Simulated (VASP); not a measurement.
# Si (Fd-3m) in VASP: single point with LDA

Aim: the single point of Si with LDA.

All numbers are computed with VASP 6.6.1; they aren't measurements. Logs are shortened: lines on timing, memory, paths and dates and some standing lists are left out, and cuts for length are marked.

## (1) The structure

Symmetry: Fd-3m, No. 227, cubic system. Conventional cell: a = 5.427 Å, b = 5.427 Å, c = 5.427 Å, α = 90.00°, β = 90.00°, γ = 90.00°. Si (site symmetry -43m) is surrounded by 4 Si at 2.35 Å.

## (2) Single point, LDA

Contents of INCAR:

```
SYSTEM = Si
ALGO = Normal
EDIFF = 1E-6
ENCUT = 520
ISIF = 2
ISMEAR = 0
LASPH = .True.
LCHARG = .False.
LREAL = .False.
LUSENCCL = .False.
LWAVE = .False.
NBANDS = 11
NELM = 80
PREC = Accurate
SIGMA = 0.01
```

Contents of KPOINTS:

```
k-points
0
Gamma
  8 8 8
  0 0 0
```

Contents of POSCAR:

```
Si
1.0
    0.0000000000      2.7135600000      2.7135600000
    2.7135600000      0.0000000000      2.7135600000
    2.7135600000      2.7135600000      0.0000000000
Si
2
Direct
    0.7500000000      0.7500000000      0.7500000000
    0.5000000000      0.5000000000      0.5000000000
```

Potentials or basis: VASP PAW LDA potentials, release 64 (Si).

On the command line:

```sh
$ cat potpaw_LDA.64/Si/POTCAR > POTCAR
$ mpirun -np 1 vasp_std > vasp.out
```

OUTCAR:

```text
SYSTEM = Si
   EDIFF = 1E-6
   ENCUT = 520
   ISIF = 2
   ISMEAR = 0
   LASPH = .True.
   LREAL = .False.
   NELM = 80
   PREC = Accurate

 ion  position               nearest neighbor table
   1  0.750  0.750  0.750-   2 2.35   2 2.35   2 2.35   2 2.35
   2  0.500  0.500  0.500-   1 2.35   1 2.35   1 2.35   1 2.35

  LATTYP: Found a face centered cubic cell.
 ALAT       =     5.4271200000

  Lattice vectors:

 A1 = (   0.0000000000,   2.7135600000,   2.7135600000)
 A2 = (   2.7135600000,   0.0000000000,   2.7135600000)
 A3 = (   2.7135600000,   2.7135600000,   0.0000000000)

Analysis of symmetry for initial positions (statically):
=====================================================================
 Subroutine PRICEL returns:
 Original cell was already a primitive cell.

 Routine SETGRP: Setting up the symmetry group for a
 face centered cubic supercell.

 Subroutine GETGRP returns: Found 48 space group operations
 (whereof 24 operations were pure point group operations)
 out of a pool of 48 trial point group operations.

The static configuration has the point symmetry T_d .
 The point group associated with its full space group is O_h .

Analysis of symmetry for dynamics (positions and initial velocities):
=====================================================================
 Subroutine PRICEL returns:
 Original cell was already a primitive cell.

 Routine SETGRP: Setting up the symmetry group for a
 face centered cubic supercell.

 Subroutine GETGRP returns: Found 48 space group operations
 (whereof 24 operations were pure point group operations)
 out of a pool of 48 trial point group operations.

The dynamic configuration has the point symmetry T_d .
 The point group associated with its full space group is O_h .

 Subroutine INISYM returns: Found 48 space group operations
 (whereof 24 operations are pure point group operations),
 and found     1 'primitive' translations

----------------------------------------------------------------------------------------

                                     Primitive cell

  volume of cell :      39.9621

  direct lattice vectors                    reciprocal lattice vectors
     0.000000000  2.713560000  2.713560000    -0.184259792  0.184259792  0.184259792
     2.713560000  0.000000000  2.713560000     0.184259792 -0.184259792  0.184259792
     2.713560000  2.713560000  0.000000000     0.184259792  0.184259792 -0.184259792

  length of vectors
     3.837553354  3.837553354  3.837553354     0.319147321  0.319147321  0.319147321

  position of ions in fractional coordinates (direct lattice)
     0.750000000  0.750000000  0.750000000
     0.500000000  0.500000000  0.500000000

  ion indices of the primitive-cell ions
   primitive index   ion index
                 1           1
                 2           2

----------------------------------------------------------------------------------------

 KPOINTS: k-points

Automatic generation of k-mesh.
 Grid dimensions read from file:
 generate k-points for:    8    8    8

 Generating k-lattice:

  Cartesian coordinates                     Fractional coordinates (reciprocal lattice)
    -0.023032474  0.023032474  0.023032474     0.125000000  0.000000000  0.000000000
     0.023032474 -0.023032474  0.023032474     0.000000000  0.125000000  0.000000000
     0.023032474  0.023032474 -0.023032474     0.000000000  0.000000000  0.125000000

  Length of vectors
     0.039893415  0.039893415  0.039893415

  Shift w.r.t. Gamma in fractional coordinates (k-lattice)
     0.000000000  0.000000000  0.000000000

 Subroutine IBZKPT returns following result:
 ===========================================

 Found     29 irreducible k-points:

 Following reciprocal coordinates:
            Coordinates               Weight
  0.000000  0.000000  0.000000      1.000000
  0.125000  0.000000  0.000000      8.000000
  0.250000  0.000000  0.000000      8.000000
  0.375000  0.000000  0.000000      8.000000
  0.500000  0.000000  0.000000      4.000000
  0.125000  0.125000  0.000000      6.000000
[... 16 lines left out ...]
  0.500000  0.250000  0.125000     48.000000
 -0.375000  0.250000  0.125000     24.000000
 [... further k-points ...]
   k-points           NKPTS =     29   k-points in BZ     NKDIM =     29   number of bands    NBANDS=     11
   number of dos      NEDOS =    301   number of ions     NIONS =      2
   total plane-waves  NPLWV =  27000
   dimension x,y,z NGX =    30 NGY =   30 NGZ =   30
   dimension x,y,z NGXF=    60 NGYF=   60 NGZF=   60
   ions per type =               2
   NGX,Y,Z   is equivalent  to a cutoff of  13.00, 13.00, 13.00 a.u.
   NGXF,Y,Z  is equivalent  to a cutoff of  25.99, 25.99, 25.99 a.u.
 SYSTEM =  Si
   PREC   = accura    normal or accurate (medium, high low for compatibility)
   ISTART =      0    job   : 0-new  1-cont  2-samecut
   ICHARG =      2    charge: 1-file 2-atom 10-const
   ISPIN  =      1    spin polarized calculation?
   LNONCOLLINEAR =      F non collinear calculations
   LSORBIT =      F    spin-orbit coupling
   LASPH  =      T    aspherical Exc in radial PAW
   ENCUT  =  520.0 eV  38.22 Ry    6.18 a.u.   7.14  7.14  7.14*2*pi/ulx,y,z
   NELM   =     80;   NELMIN=  2; NELMDL= -5     # of ELM steps
   EDIFF  = 0.1E-05   stopping-criterion for ELM
   LREAL  =      F    real-space projection
   EDIFFG = 0.1E-04   stopping-criterion for IOM
   NSW    =      0    number of steps for IOM
   IBRION =     -1    ionic relax: 0-MD 1-quasi-New 2-CG
   NFREE  =      0    steps in history (QN), initial steepest desc. (CG)
   ISIF   =      2    stress and relaxation
   ISYM   =      2    0-nonsym 1-usesym 2-fastsym
   POTIM  = 0.5000    time-step for ionic-motion
   TEBEG  =    0.0;   TEEND  =   0.0 temperature during run
   PSTRESS=    0.0 pullay stress
   NELECT =       8.0000    total number of electrons
   NUPDOWN=      -1.0000    fix difference up-down
   EMIN   =  10.00;   EMAX   =-10.00  energy-range for DOS
   EFERMI =   0.00;   METHOD = LEGACY
   ISMEAR =     0;   SIGMA  =   0.01  broadening in eV -4-tet -1-fermi 0-gaus
   EFERMI_NEDOS =   21; number of points for ismear=-14 and -15
   IALGO  =     38    algorithm
   IMIX   =      4    mixing-type and parameters
     AMIX     =   0.40;   BMIX     =  1.00
     AMIX_MAG =   1.60;   BMIX_MAG =  1.00
  volume/ion in A,a.u.               =      19.98       134.84
  Fermi-wavevector in a.u.,A,eV,Ry     =   0.957684  1.809760 12.478691  0.917158
  Thomas-Fermi vector in A             =   2.086724
   LORBIT       =      0    0 simple, 1 ext, 2 COOP (PROOUT), +10 PAW based schemes
   GGA     = CA    functional components
   LHFCALC =     F    Hartree Fock is set to
   AEXX    =    0.0000 exact exchange contribution
   IVDW    =     0    specifies the selected vdW correction
   LEPSILON=     F    determine dielectric tensor
   LRPA    =     F    only Hartree local field effects (RPA)
 non-spin polarized calculation
 Gauss-broadening in eV      SIGMA  =   0.01
  energy-cutoff  :      520.00
  volume of cell :       39.96
 maximum number of plane-waves:      1090
 NGX is ok and might be reduce to    30
   NGX = 15   NGY = 15   NGZ = 15

 number of electron       8.0000000 magnetization

 Free energy of the ion-electron system (eV)
  ---------------------------------------------------
  ext. energy  EPLUGINS =         0.00000000
  ---------------------------------------------------
  free energy    TOTEN  =       -11.91351460 eV

  energy without entropy =      -11.91351460  energy(sigma->0) =      -11.91351460

 E-fermi :   5.9147     XC(G=0):  -9.6126

 val. band max:        5.7915717755   @ k =   0.0000   0.0000   0.0000
 cond. band min:       6.3026676738   @ k =   0.3750   0.3750   0.0000
 fundamental gap:      0.5110958984
 Fermi energy:         5.9147404524

 k-point     1 :       0.0000    0.0000    0.0000
  band No.  band energies     occupation
      1      -6.1796      2.00000
      2       5.7916      2.00000
      3       5.7916      2.00000
      4       5.7916      2.00000
      5       8.3158      0.00000
      6       8.3158      0.00000
      7       8.3158      0.00000
      8       9.0232      0.00000
      9      13.4761      0.00000
     10      13.5194      0.00000
     11      13.5194      0.00000

 k-point     2 :       0.1250    0.0000    0.0000
  band No.  band energies     occupation
      1      -5.9750      2.00000
      2       4.1788      2.00000
      3       5.5014      2.00000
      4       5.5014      2.00000
      5       8.2189      0.00000
      6       8.7406      0.00000
      7       8.7406      0.00000
      8      10.3900      0.00000
      9      13.0137      0.00000
     10      13.0137      0.00000
     11      14.2833      0.00000

 k-point     3 :       0.2500    0.0000    0.0000
  band No.  band energies     occupation
      1      -5.3780      2.00000
      2       1.8451      2.00000
      3       5.0312      2.00000
      4       5.0312      2.00000
      5       7.7261      0.00000
      6       9.2552      0.00000
      7       9.2552      0.00000
      8      12.5721      0.00000
      9      12.9540      0.00000
     10      12.9540      0.00000
     11      14.5703      0.00000

 k-point     4 :       0.3750    0.0000    0.0000
  band No.  band energies     occupation
      1      -4.4803      2.00000
      2      -0.1796      2.00000
      3       4.7057      2.00000
      4       4.7057      2.00000
      5       7.3565      0.00000
      6       9.1950      0.00000
      7       9.1950      0.00000
      8      13.4732      0.00000
      9      14.3341      0.00000
     10      14.3341      0.00000
     11      15.2959      0.00000

 k-point     5 :       0.5000    0.0000    0.0000
  band No.  band energies     occupation
      1      -3.8361      2.00000
      2      -1.2084      2.00000
      3       4.5946      2.00000
      4       4.5946      2.00000
      5       7.2272      0.00000
      6       9.0818      0.00000
      7       9.0818      0.00000
      8      13.3081      0.00000
      9      16.3138      0.00000
     10      16.3138      0.00000
     11      16.9496      0.00000
[... 211 lines left out ...]
 k-point    21 :       0.5000    0.5000    0.0000
  band No.  band energies     occupation
      1      -2.0288      2.00000
      2      -2.0288      2.00000
      3       2.9331      2.00000
      4       2.9331      2.00000
      5       6.3908      0.00000
      6       6.3908      0.00000
      7      15.7860      0.00000
      8      15.7860      0.00000
      9      16.7195      0.00000
     10      16.7195      0.00000
     11      18.3162      0.00000

 k-point    22 :       0.3750    0.2500    0.1250
  band No.  band energies     occupation
      1      -4.8472      2.00000
      2       1.4930      2.00000
      3       3.0543      2.00000
      4       4.3576      2.00000
      5       8.1666      0.00000
      6       9.6156      0.00000
      7       9.9076      0.00000
      8      11.2355      0.00000
      9      13.5191      0.00000
     10      15.9687      0.00000
     11      16.6839      0.00000

 k-point    23 :       0.5000    0.2500    0.1250
  band No.  band energies     occupation
      1      -3.9554      2.00000
      2      -0.0624      2.00000
      3       2.4431      2.00000
      4       3.8518      2.00000
      5       8.5896      0.00000
      6       9.2704      0.00000
      7      10.7272      0.00000
      8      11.6663      0.00000
      9      14.7402      0.00000
     10      15.4062      0.00000
     11      17.6574      0.00000

 k-point    24 :      -0.3750    0.2500    0.1250
  band No.  band energies     occupation
      1      -3.2975      2.00000
      2      -1.0139      2.00000
      3       2.3146      2.00000
      4       3.6205      2.00000
      5       8.7816      0.00000
      6       8.8399      0.00000
      7      11.6414      0.00000
      8      12.8231      0.00000
      9      13.0982      0.00000
     10      16.2761      0.00000
     11      17.3855      0.00000

 [... further k-points ...]
[... 5 lines left out ...]
  --------------------------------------------------------------------------------------
  -------------------------------------------------------------------------------------
  Total       -0.3137645     -0.3137645     -0.3137645      0.0000000     -0.0000000      0.0000000
  in kB      -12.5795802    -12.5795802    -12.5795802      0.0000000     -0.0000000      0.0000000
  external PRESSURE =     -12.5795802 kB  Pullay stress =       0.0000000 kB

 VOLUME and BASIS-vectors are now :
 -----------------------------------------------------------------------------
  energy-cutoff  :      520.00
  volume of cell :       39.96
      direct lattice vectors                 reciprocal lattice vectors
     0.000000000  2.713560000  2.713560000    -0.184259792  0.184259792  0.184259792
     2.713560000  0.000000000  2.713560000     0.184259792 -0.184259792  0.184259792
     2.713560000  2.713560000  0.000000000     0.184259792  0.184259792 -0.184259792

 POSITION                                       TOTAL-FORCE (eV/Angst)
 -----------------------------------------------------------------------------------
      4.07034      4.07034      4.07034        -0.000000     -0.000000     -0.000000
      2.71356      2.71356      2.71356         0.000000      0.000000      0.000000
 -----------------------------------------------------------------------------------
    total drift:                                0.000000     -0.000000     -0.000000

  FREE ENERGIE OF THE ION-ELECTRON SYSTEM (eV)
  ---------------------------------------------------
  free  energy   TOTEN  =       -11.9135145988 eV

  energy  without entropy=      -11.9135145988  energy(sigma->0) =      -11.91351460
```

Run time: 30 s. Hardware: 1 × NVIDIA H100 80GB with 1 thread of AMD EPYC 7R13 (Zen 3), shared host; peak memory 1.2 GiB.

What came out:

* Free energy: -11.9135 eV
* Pressure: -1.3 GPa
* Band gap on the k mesh: 0.51 eV, indirect (least direct gap 2.52 eV)

A k mesh can miss the band edges. Expect the measured gap to be larger: semilocal functionals such as LDA lack the derivative discontinuity.
